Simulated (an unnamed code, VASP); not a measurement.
# Cross-check of Cu2Se (Berzelianite) between VASP and the unnamed code

Wanted: the spread between two codes on one cell, functional and k mesh. The cell is taken from a series of VASP runs on this material, whose earlier steps may have relaxed, scaled or displaced it; both programs get it as it stands.

Main program and level: unnamed code; plane waves, with VASP 6.6.1 beside it; relaxation of cell and atoms at PBEsol.

## 1. The starting structure

The structure is cubic, space group F-43m (No. 216). The conventional cell has a = 5.698 Å, b = 5.698 Å, c = 5.698 Å, α = 90.00°, β = 90.00°, γ = 90.00°. Nearest to Se lie 10 Cu at 2.47 to 2.85 Å. Nearest to Cu lie 4 Cu at 2.47 Å and 6 Se at 2.85 Å. Nearest to Cu lie 4 Cu at 2.47 Å and 4 Se at 2.47 Å. Farther neighbours and most contacts between anions are not listed.

Coordinates:

```xyz
3
Lattice="0.0000 2.8490 2.8490 2.8490 0.0000 2.8490 2.8490 2.8490 0.0000" Properties=species:S:1:pos:R:3 pbc="T T T"
Se    0.0000    0.0000    0.0000
Cu    2.8490    2.8490    2.8490
Cu    4.2735    4.2735    4.2735
```

## 2. VASP: relaxation of cell and atoms, PBEsol

The relaxed volume is the usual yardstick between codes: its relative difference is about their pressure difference at one cell divided by the bulk modulus.

Lines of VASP's logs that name or quote its potential files are left out.

File INCAR:

```
SYSTEM = Cu2Se
PREC = Accurate
ENCUT = 520
EDIFF = 1E-07
NELM = 100
ISMEAR = 1
SIGMA = 0.15
LREAL = .FALSE.
ALGO = Normal
GGA = PS
NBANDS = 20
LASPH = .TRUE.
LORBIT = 11
LWAVE = .FALSE.
LCHARG = .FALSE.
KPAR = 4
IBRION = 2
NSW = 50
ISIF = 3
EDIFFG = -0.005
```

File POSCAR:

```
Cu2Se
1.0
    0.0000000000      2.8490258109      2.8490258109
    2.8490258109      0.0000000000      2.8490258109
    2.8490258109      2.8490258109      0.0000000000
Se Cu
1 2
Direct
    0.0000000000      0.0000000000      0.0000000000
    0.5000000000      0.5000000000      0.5000000000
    0.7500000000      0.7500000000      0.7500000000
```

File KPOINTS:

```
Automatic mesh
0
Gamma
14 14 14
0 0 0
```

The projector-augmented-wave data sets are Se and Cu (PBE family, release 64).

Command:

```bash
mpirun -np 4 vasp_std
```

Numbers of over 12 decimals in the logs are rounded to 6 here.

The program printed:

```text
[banner, memory and clock lines left out]
running    4 mpi-ranks, on    1 nodes
 distrk:  each k-point on    1 cores,    4 groups
 distr:  one band on    1 cores,    1 groups

 POSCAR found type information on POSCAR SeCu
 POSCAR found :  2 types and       3 ions
|                                                                             |
|               ----> ADVICE to this user running VASP <----                  |
|                                                                             |
|     You enforced a specific xc type in the INCAR file but a different       |
|     [... a line on the potential file left out ...]
|     I HOPE YOU KNOW WHAT YOU ARE DOING!                                     |
|                                                                             |

 LDA part: xc-table for (Slater+PW92), standard interpolation
 POSCAR, INCAR and KPOINTS ok, starting setup
 FFT: planning ... GRIDC
 FFT: planning ... GRID_SOFT
 FFT: planning ... GRID
 WAVECAR not read
 entering main loop
       N       E                     dE             d eps       ncg     rms          rms(c)
DAV:   1     0.183663095629E+03    0.18366E+03   -0.13015E+04  4184   0.204E+03
DAV:   2    -0.117760023011E+01   -0.18484E+03   -0.17751E+03  4168   0.332E+02
DAV:   3    -0.134653235096E+02   -0.12288E+02   -0.11760E+02  5228   0.107E+02
DAV:   4    -0.138087156268E+02   -0.34339E+00   -0.34200E+00  5312   0.170E+01
DAV:   5    -0.138148748154E+02   -0.61592E-02   -0.61585E-02  5160   0.195E+00    0.113E+01
DAV:   6    -0.135576277443E+02    0.25725E+00   -0.21364E+01  4736   0.139E+02    0.716E+00
DAV:   7    -0.123835073586E+02    0.11741E+01   -0.45644E+00  5552   0.780E+01    0.177E+00
DAV:   8    -0.123801112870E+02    0.33961E-02   -0.49191E-01  6316   0.176E+01    0.109E+00
DAV:   9    -0.123786222993E+02    0.14890E-02   -0.64255E-02  6656   0.111E+01    0.750E-01
DAV:  10    -0.123696214733E+02    0.90008E-02   -0.25662E-02  5796   0.658E+00    0.141E-01
DAV:  11    -0.123697252564E+02   -0.10378E-03   -0.32915E-03  6464   0.667E-01    0.387E-02
DAV:  12    -0.123697339893E+02   -0.87330E-05   -0.18622E-04  6988   0.452E-01    0.259E-02
DAV:  13    -0.123697313430E+02    0.26464E-05   -0.16295E-05  6504   0.116E-01    0.196E-02
DAV:  14    -0.123697268669E+02    0.44760E-05   -0.12597E-05  6512   0.110E-01    0.277E-03
DAV:  15    -0.123697272010E+02   -0.33401E-06   -0.28723E-06  6520   0.152E-02    0.146E-03
DAV:  16    -0.123697272603E+02   -0.59345E-07   -0.23582E-08  2916   0.400E-03
   1 F= -.12369727E+02 E0= -.12370058E+02  d E =-.123697E+02
 curvature:   0.00 expect dE= 0.000E+00 dE for cont linesearch  0.000E+00
 trial: gam= 0.00000 g(F)=  0.609E-45 g(S)=  0.316E-05 ort = 0.000E+00 (trialstep = 0.100E+01)
 search vector abs. value=  0.316E-05
 reached required accuracy - stopping structural energy minimisation
```

From OUTCAR (step 2):

```text
ion  position               nearest neighbor table
   1  0.000  0.000  0.000-   3 2.47   3 2.47   3 2.47   3 2.47
   2  0.500  0.500  0.500-   3 2.47   3 2.47   3 2.47   3 2.47
   3  0.750  0.750  0.750-   2 2.47   2 2.47   2 2.47   1 2.47   1 2.47   1 2.47   2 2.47   1 2.47

  LATTYP: Found a face centered cubic cell.
 ALAT       =     5.6980516218

 Subroutine GETGRP returns: Found 24 space group operations
 (whereof 24 operations were pure point group operations)

The static configuration has the point symmetry T_d .

 Found    104 irreducible k-points:

   k-points           NKPTS =    104   k-points in BZ     NKDIM =    104   number of bands    NBANDS=     20

   dimension x,y,z NGX =    30 NGY =   30 NGZ =   30
   dimension x,y,z NGXF=    60 NGYF=   60 NGZF=   60

   ENCUT  =  520.0 eV  38.22 Ry    6.18 a.u.   7.49  7.49  7.49*2*pi/ulx,y,z

   NELECT =      28.0000    total number of electrons

 k-points in reciprocal lattice and weights: Automatic mesh
   0.00000000  0.00000000  0.00000000       0.000
   0.07142857  0.00000000  0.00000000       0.003
   0.14285714  0.00000000  0.00000000       0.003
   0.21428571  0.00000000  0.00000000       0.003
   0.28571429  0.00000000  0.00000000       0.003
   0.35714286  0.00000000  0.00000000       0.003
   0.42857143  0.00000000  0.00000000       0.003
   0.50000000  0.00000000  0.00000000       0.001
   0.07142857  0.07142857  0.00000000       0.002
[...]
-0.28571429  0.42857143  0.21428571       0.009
  -0.28571429  0.50000000  0.21428571       0.004

 average (electrostatic) potential at core
       1 -52.7032       2 -64.1478       3 -65.0303

 E-fermi :   6.2532

 k-point     1 :       0.0000    0.0000    0.0000
  band No.  band energies     occupation
    ...
     11       4.4637      2.00000
     12       4.7367      2.00000
     13       6.0559      2.06867
     14       6.0559      2.06867
     15       6.0559      2.06867
     16      11.6304      0.00000
     17      11.6304      0.00000
     18      11.6304      0.00000
     19      14.7195      0.00000
     20      14.7277      0.00000

 k-point     2 :       0.0714    0.0000    0.0000
  band No.  band energies     occupation
    ...
     11       4.4620      2.00000
     12       4.7334      2.00000
     13       6.0581      2.06932
     14       6.0581      2.06932
     15       6.2530      1.00242
     16      11.3730      0.00000
     17      11.6222      0.00000
     18      11.6222      0.00000
     19      14.4538      0.00000
     20      14.4543      0.00000

 k-point     3 :       0.1429    0.0000    0.0000
  band No.  band energies     occupation
    ...
     10       4.4569      2.00000
     11       4.4569      2.00000
     12       4.7276      2.00000
     13       6.0638      2.07049
     14       6.0638      2.07049
     15       6.6728     -0.00056
     16      10.9311      0.00000
     17      11.5209      0.00000
     18      11.5209      0.00000
     19      14.1791      0.00000
    ...

  Total       -0.0080874     -0.0080874     -0.0080874      0.0000000      0.0000000      0.0000000
  in kB       -0.2801577     -0.2801577     -0.2801577      0.0000000      0.0000000      0.0000000
  external PRESSURE =      -0.2801577 kB  Pullay stress =       0.0000000 kB

  energy-cutoff  :      520.00
  volume of cell :       46.25
      direct lattice vectors                 reciprocal lattice vectors
     0.000000000  2.849025811  2.849025811    -0.175498586  0.175498586  0.175498586
     2.849025811  0.000000000  2.849025811     0.175498586 -0.175498586  0.175498586
     2.849025811  2.849025811  0.000000000     0.175498586  0.175498586 -0.175498586

 POSITION                                       TOTAL-FORCE (eV/Angst)
 -----------------------------------------------------------------------------------
      0.00000      0.00000      0.00000        -0.000000     -0.000000     -0.000000
      2.84903      2.84903      2.84903         0.000000      0.000000      0.000000
      4.27354      4.27354      4.27354         0.000000      0.000000      0.000000
 -----------------------------------------------------------------------------------
    total drift:                               -0.000001     -0.000001     -0.000001

  FREE ENERGIE OF THE ION-ELECTRON SYSTEM (eV)
  ---------------------------------------------------
  free  energy   TOTEN  =       -12.3697272603 eV

  energy  without entropy=      -12.3707202887  energy(sigma->0) =      -12.37005827

 reached required accuracy - stopping structural energy minimisation

 total charge
# of ion       s       p       d       tot
------------------------------------------
    1        1.460   2.266   0.071   3.797
    2        0.352   0.257   9.315   9.924
    3        0.423   0.420   9.227  10.070
--------------------------------------------------
tot          2.236   2.943  18.612  23.791

[... 3 further parts left out ...]
```

This run has no spin polarisation, so a moment on Cu, if there is one, isn't seen. The run keeps the 24 symmetry operations of its start, so it cannot find a distortion of lower symmetry.

## 3. The unnamed code: relaxation of cell and atoms, PBEsol

The unnamed code runs on its default PAW (the set named soft_2) files.

The same cell, functional, mesh and smearing now go to the unnamed code, which takes its cutoff from its data sets.

File input.yaml:

```yaml
crystal:
  lattice:
    - [0.0, 2.8490258109, 2.8490258109]
    - [2.8490258109, 0.0, 2.8490258109]
    - [2.8490258109, 2.8490258109, 0.0]
  atoms:
    - { symbol: Se, position: [0.0, 0.0, 0.0] }
    - { symbol: Cu, position: [0.5, 0.5, 0.5] }
    - { symbol: Cu, position: [0.75, 0.75, 0.75] }
hamiltonian:
  xc: pbesol
  pseudopotentials: { kind: paw }
kpoints:
  mp_grid: { grid: [14, 14, 14] }
scf:
  occupations: { method: methfessel_paxton, width: 0.15 }
relax:
  f_tol: 0.01
  max_steps: 60
  cell: { stress_tol: 0.05 }
output:
  forces: true
  stress: true
```

Command:

```bash
dft run input.yaml --threads 4 --pin off --max-ram 9216MiB --backend cpu --events-out ev --progress --plain --runs-dir out
```

The program printed:

```text
Engine: dft, aarch64-unknown-linux-gnu
Pseudopotentials: kind: paw
Pseudopotential: Se, paw, valence charge 16, recommended cutoff 420 eV (normal), Se.paw
Pseudopotential: Cu, paw, valence charge 19, recommended cutoff 420 eV (normal), Cu.paw
Functional definition: PBEsol
  exchange = pbesol_x
  correlation = pbesol_c
Crystal: 3 atoms, lattice volume = 46.251 Å³
Basis set: ecut = 420 eV, 893 PW (Γ), exchange–correlation on 54×54×54 points (8 copies of the dense FFT grid, shifted against one another)
Bands: 33, of which v1, the nominal top of the filled ones, is band 27 counted from 1 (26 counted from 0)
Symmetry: 24 space group operations
Space group: F-43m (ITA 216), of the structure as read, at distance tolerance 3.6e-5 Å
k-points: 104 of 2744 (time reversal used)
Non-local potential: Se, projectors of the file, l = 0: 2, l = 1: 2, l = 2: 3, l = 3: 1
Non-local potential: Cu, projectors of the file, l = 0: 3, l = 1: 2, l = 2: 3, l = 3: 1
PAW form: soft (Blöchl's): semilocal exchange-correlation on the pseudo side does not see the compensation charge
PAW frozen core: Se, regenerated for the run's functional, and the local potential with it (the file was generated under x = pbe(κ = 0.804, μ = 0.219515), c = pbe(β = 0.066725))
PAW frozen core: Cu, regenerated for the run's functional, and the local potential with it (the file was generated under x = pbe(κ = 0.804, μ = 0.219515), c = pbe(β = 0.066725))
PAW one-centre angular grid: Se, 590 points (default); XC on 64 Gauss nodes
PAW one-centre angular grid: Cu, 590 points (default); XC on 64 Gauss nodes
Initial density: superposition of atomic densities (neutral atoms: chi_scale 0, normalization atom), corrected by the library's trained network
Initial wavefunctions: pseudopotential atomic-orbital guess
Functional: x = pbesol(κ = 0.804, μ = 0.123457), c = pbesol(β = 0.046)
SCF iter   1: F=—  HF=-18601.620682 eV  |F-HF|=—  |Δ(HF+E_count)|=         —  Δρ=1.24e-2  dr2=4.28e-2  ethr=1.77e-3  ⟨swp⟩=4.9  Hψ=11876  notcnv=0  defer=3
preconditioner: auto → Kerker (q_TF=auto, 2.800 Å⁻¹)  [metal: Δε(μ)=0.015 eV  Ē_g=9.681 eV  σ=0.150 eV  W_gap=0.09  n_scr=14 (ndim 8)  ℏωp=28.9 eV  f_vac=0.060  D(μ)=0.49/eV (n_scr^D=0)]
SCF iter   2: F=—  HF=-18601.617126 eV  |F-HF|=—  |Δ(HF+E_count)|=   3.56e-3  S|Δr|=    0.00e0  Δρ=8.39e-3  dr2=2.09e-2  ethr=7.93e-5  ⟨swp⟩=2.0  Hψ=7546  notcnv=0  defer=136
SCF iter   3: F=—  HF=-18601.610887 eV  |F-HF|=—  |Δ(HF+E_count)|=   6.24e-3  S|Δr|=    0.00e0  Δρ=2.30e-3  dr2=3.12e-3  ethr=3.87e-5  ⟨swp⟩=2.0  Hψ=5931  notcnv=0  defer=136
SCF iter   4: F=—  HF=-18601.610308 eV  |F-HF|=—  |Δ(HF+E_count)|=   5.79e-4  S|Δr|=    0.00e0  Δρ=2.13e-3  dr2=1.12e-3  ethr=5.78e-6  ⟨swp⟩=2.0  Hψ=4137  notcnv=0  defer=136
SCF iter   5: F=—  HF=-18601.610024 eV  |F-HF|=—  |Δ(HF+E_count)|=   2.84e-4  S|Δr|=    0.00e0  Δρ=4.85e-4  dr2=1.15e-4  ethr=2.08e-6  ⟨swp⟩=2.0  Hψ=4409  notcnv=0  defer=136
SCF iter   6: F=—  HF=-18601.610019 eV  |F-HF|=—  |Δ(HF+E_count)|=   5.22e-6  S|Δr|=    0.00e0  Δρ=4.16e-4  dr2=4.98e-5  ethr=2.13e-7  ⟨swp⟩=2.2  Hψ=4716  notcnv=0  defer=136
SCF iter   7: F=—  HF=-18601.610015 eV  |F-HF|=—  |Δ(HF+E_count)|=   3.80e-6  S|Δr|=    0.00e0  Δρ=8.09e-5  dr2=2.95e-6  ethr=9.23e-8  ⟨swp⟩=2.2  Hψ=4292  notcnv=0  defer=136
SCF iter   8: F=—  HF=-18601.610017 eV  |F-HF|=—  |Δ(HF+E_count)|=   1.68e-6  S|Δr|=    0.00e0  Δρ=5.86e-5  dr2=1.70e-6  ethr=5.45e-9  ⟨swp⟩=2.2  Hψ=5126  notcnv=0  defer=136
SCF iter   9: F=—  HF=-18601.610017 eV  |F-HF|=—  |Δ(HF+E_count)|=   1.56e-7  S|Δr|=    0.00e0  Δρ=1.79e-5  dr2=1.33e-7  ethr=3.15e-9  ⟨swp⟩=2.0  Hψ=5115  notcnv=0  defer=136
SCF iter  10: F=-18601.610017 eV  HF=-18601.610017 eV  |F-HF|=1.60e-8  |Δ(HF+E_count)|=   2.95e-8  S|Δr|=    0.00e0  Δρ=9.21e-6  dr2=3.04e-8  ethr=1.85e-10  ⟨swp⟩=4.9  Hψ=11688  notcnv=0
SCF 1 converged in 10 iterations: F = -18601.610017 eV  dr2 = 3.04e-8
  greatest PAW one-centre occupation: 1.000 electrons in one spin orbital (limit 2), on the Cu atom at site 1 (counted from 0), in its partial waves of l = 0
relax step   1: F+E_penalty+E_count = -18601.61001728 eV  Δ(F+E_penalty+E_count) = +0.000e0 eV  max|allowed force component| = 1.411e-16 eV/Å  Δτ_max = 0.0000 Å  P = -0.356 GPa  Ω = 46.251 Å³  (10 SCF iters, dr2 threshold 1.00e-7 eV, accepted)
[...]
relax step   2: F+E_penalty+E_count = -18601.61021981 eV  Δ(F+E_penalty+E_count) = -2.025e-4 eV  max|allowed force component| = 1.040e-16 eV/Å  Δτ_max = 0.0000 Å  P = -0.125 GPa  Ω = 46.149 Å³  energy of the carried Pulay correction = +4.890e-5 eV  (5 SCF iters, dr2 threshold 3.00e-7 eV, accepted)
[...]
relax step   3: F+E_penalty+E_count = -18601.61026799 eV  Δ(F+E_penalty+E_count) = -4.818e-5 eV  max|allowed force component| = 5.898e-17 eV/Å  Δτ_max = 0.0000 Å  P = -0.000 GPa  Ω = 46.094 Å³  energy of the carried Pulay correction = +7.532e-5 eV  (6 SCF iters, dr2 threshold 3.90e-8 eV, accepted)
[...]
relax step   4: F+E_penalty+E_count = -18601.61019204 eV  Δ(F+E_penalty+E_count) = +7.595e-5 eV  max|allowed force component| = 4.814e-17 eV/Å  Δτ_max = 0.0000 Å  P = +0.001 GPa  Ω = 46.094 Å³  stress off target by 1.24e-3 GPa  SCF on the basis re-selected at this cell (its energy is not comparable with the rows above)  (8 SCF iters)
basis re-selected at this cell: Δ(F+E_penalty+E_count) = +7.595e-5 eV, ΔP = +0.001 GPa vs the last step (what re-selecting the basis moved, of the pressure what is left beyond the Pulay correction that the steps carried, after the strain that the cell walked since its last selection, with what the two solves' SCF thresholds leave and, on support functions, any second-order correction that the steps lacked; it is no m [...]
SCF converged after 8 iterations
Stability not checked: this state was not tested for a lower state beside it, because cold or Methfessel-Paxton smearing, or corrected tetrahedra, fill the levels in a way that the test cannot read (fill_not_monotonic; see scf.lower_state_search)
Free energy (F): -18601.610192 eV
Harris-Foulkes:  -18601.610192 eV  (|F-HF|=1.46e-11)
Internal energy: -18601.611160 eV  (E = F + TS)
E sigma→0 (E₀):  -18601.610434 eV
Entropy (-TS):   0.000968 eV (0.323 meV/atom)
Fermi energy:    13.483642 eV
--- Per-component energies (eV) ---
  E_band       = -1148.342830
  E_kinetic    = 720.719426
  E_local      = -11472.498463  (includes V_loc(G=0)·N_el)
  E_nonlocal   = 208.400788
  E_hartree    = 5215.417576
  E_xc         = -279.855321
  E_vxc        = -326.938340  (∫ρ·V_xc dr)
  E_paw        = -5135.645652  (= ΣΔE_a)
  E_vpaw       = -708.861110  (= ΣTr[D̂ρ^β])
  E_aug_tail   = -0.000191  (compensation charges beyond the density's cutoff)
  E_ewald      = -7859.570179
  E_core_change = 1.420855  (= ΣΔE_core)
  E_smearing   = 0.000968  (= −TS)
  E_closure    = 0.000000  (closes the sum)
  Σ components = -18601.610192   (vs F -18601.610192, Δ=0.00e0)
--- Forces (eV/Å), atoms counted from 1 ---
  atom   1  Se    -0.00000000    -0.00000000    -0.00000000
  atom   2  Cu     0.00000000    -0.00000000    -0.00000000
  atom   3  Cu     0.00000000     0.00000000     0.00000000
  max |Σ_I F_I| component: 3.82e-17 eV/Å
--- Stress (GPa, compression-positive) ---
        0.001241      -0.000000      -0.000000
        0.000000       0.001241       0.000000
       -0.000000       0.000000       0.001241
  P = ⅓ Tr σ = 0.0012 GPa (0.012 kbar)
--- Relaxed structure (3 steps of the walk, 3 accepted, 1 SCFs on fresh bases) ---
  F+E_penalty+E_count = -18601.61019204 eV   max|allowed force component| = 4.814e-17 eV/Å   (the final SCF, on the basis selected at the relaxed cell)
  cell:  # Å, volume = 46.0935 Å³
    - [0, 2.845793, 2.845793]
    - [2.845793, 0, 2.845793]
    - [2.845793, 2.845793, 0]
  atoms:
    - { symbol: Se, position: [0, 0, 0] }
    - { symbol: Cu, position: [0.5, 0.5, 0.5] }
    - { symbol: Cu, position: [0.75, 0.75, 0.75] }
```

The job ended after 14 s (4 threads of Arm Neoverse V1, shared host; peak memory 0.54 GiB; 55 s of CPU time).

## 4. Side by side

Known differences besides the potentials themselves: both relaxations stop at a tolerance, which leaves soft axes loose, and VASP keeps its plane-wave basis; the data sets hold 54 valence electrons in the unnamed code (default PAW (the set named soft_2) files) and 28 in VASP; the cutoff is 420 eV in the unnamed code and 520 eV in VASP; the unnamed code makes its cores anew for this functional, VASP keeps those of its PBE data sets; the unnamed code adds a Pulay correction to the stress that steers its cell, VASP none. Total energies have different zeros and are not compared.

Compared:

```tsv
quantity	unnamed code	VASP	difference
volume (Å³)	46.09	46.25	-0.34 %
edge a after relaxation, in the typed setting (Å)	4.025	4.029	-0.11 %
```

The walks stopped with 0.00 GPa left in the unnamed code and -0.03 GPa in VASP; each walk ends within a tolerance, so the volume difference is uncertain by about these residues over the bulk modulus, most in soft cells.

## 5. Outcome

```yaml
difference_in_volume_relaxation_of_cell_and_atoms_pbesol: -0.34 %
```

The difference in volume is -0.34 % (relaxation of cell and atoms, PBEsol), within the 1.2 % picked in this series as the mark of a large difference, as far as the stopping tolerances let one tell. How closely two codes agree says nothing of how well the functional describes the real material.

[Lines on the potential files, build, host, timing and source positions are cut from VASP's logs without a mark.]

[Logs are printed without paths, hosts, clocks, repeated set-up lines and the standing remarks that a program may print on its own settings, such as how far it seeks lower states.]

[Hosts, paths, dates, database ids (printed as entryN), source tags and the programs' standing remarks are cut or masked in the printed files.]
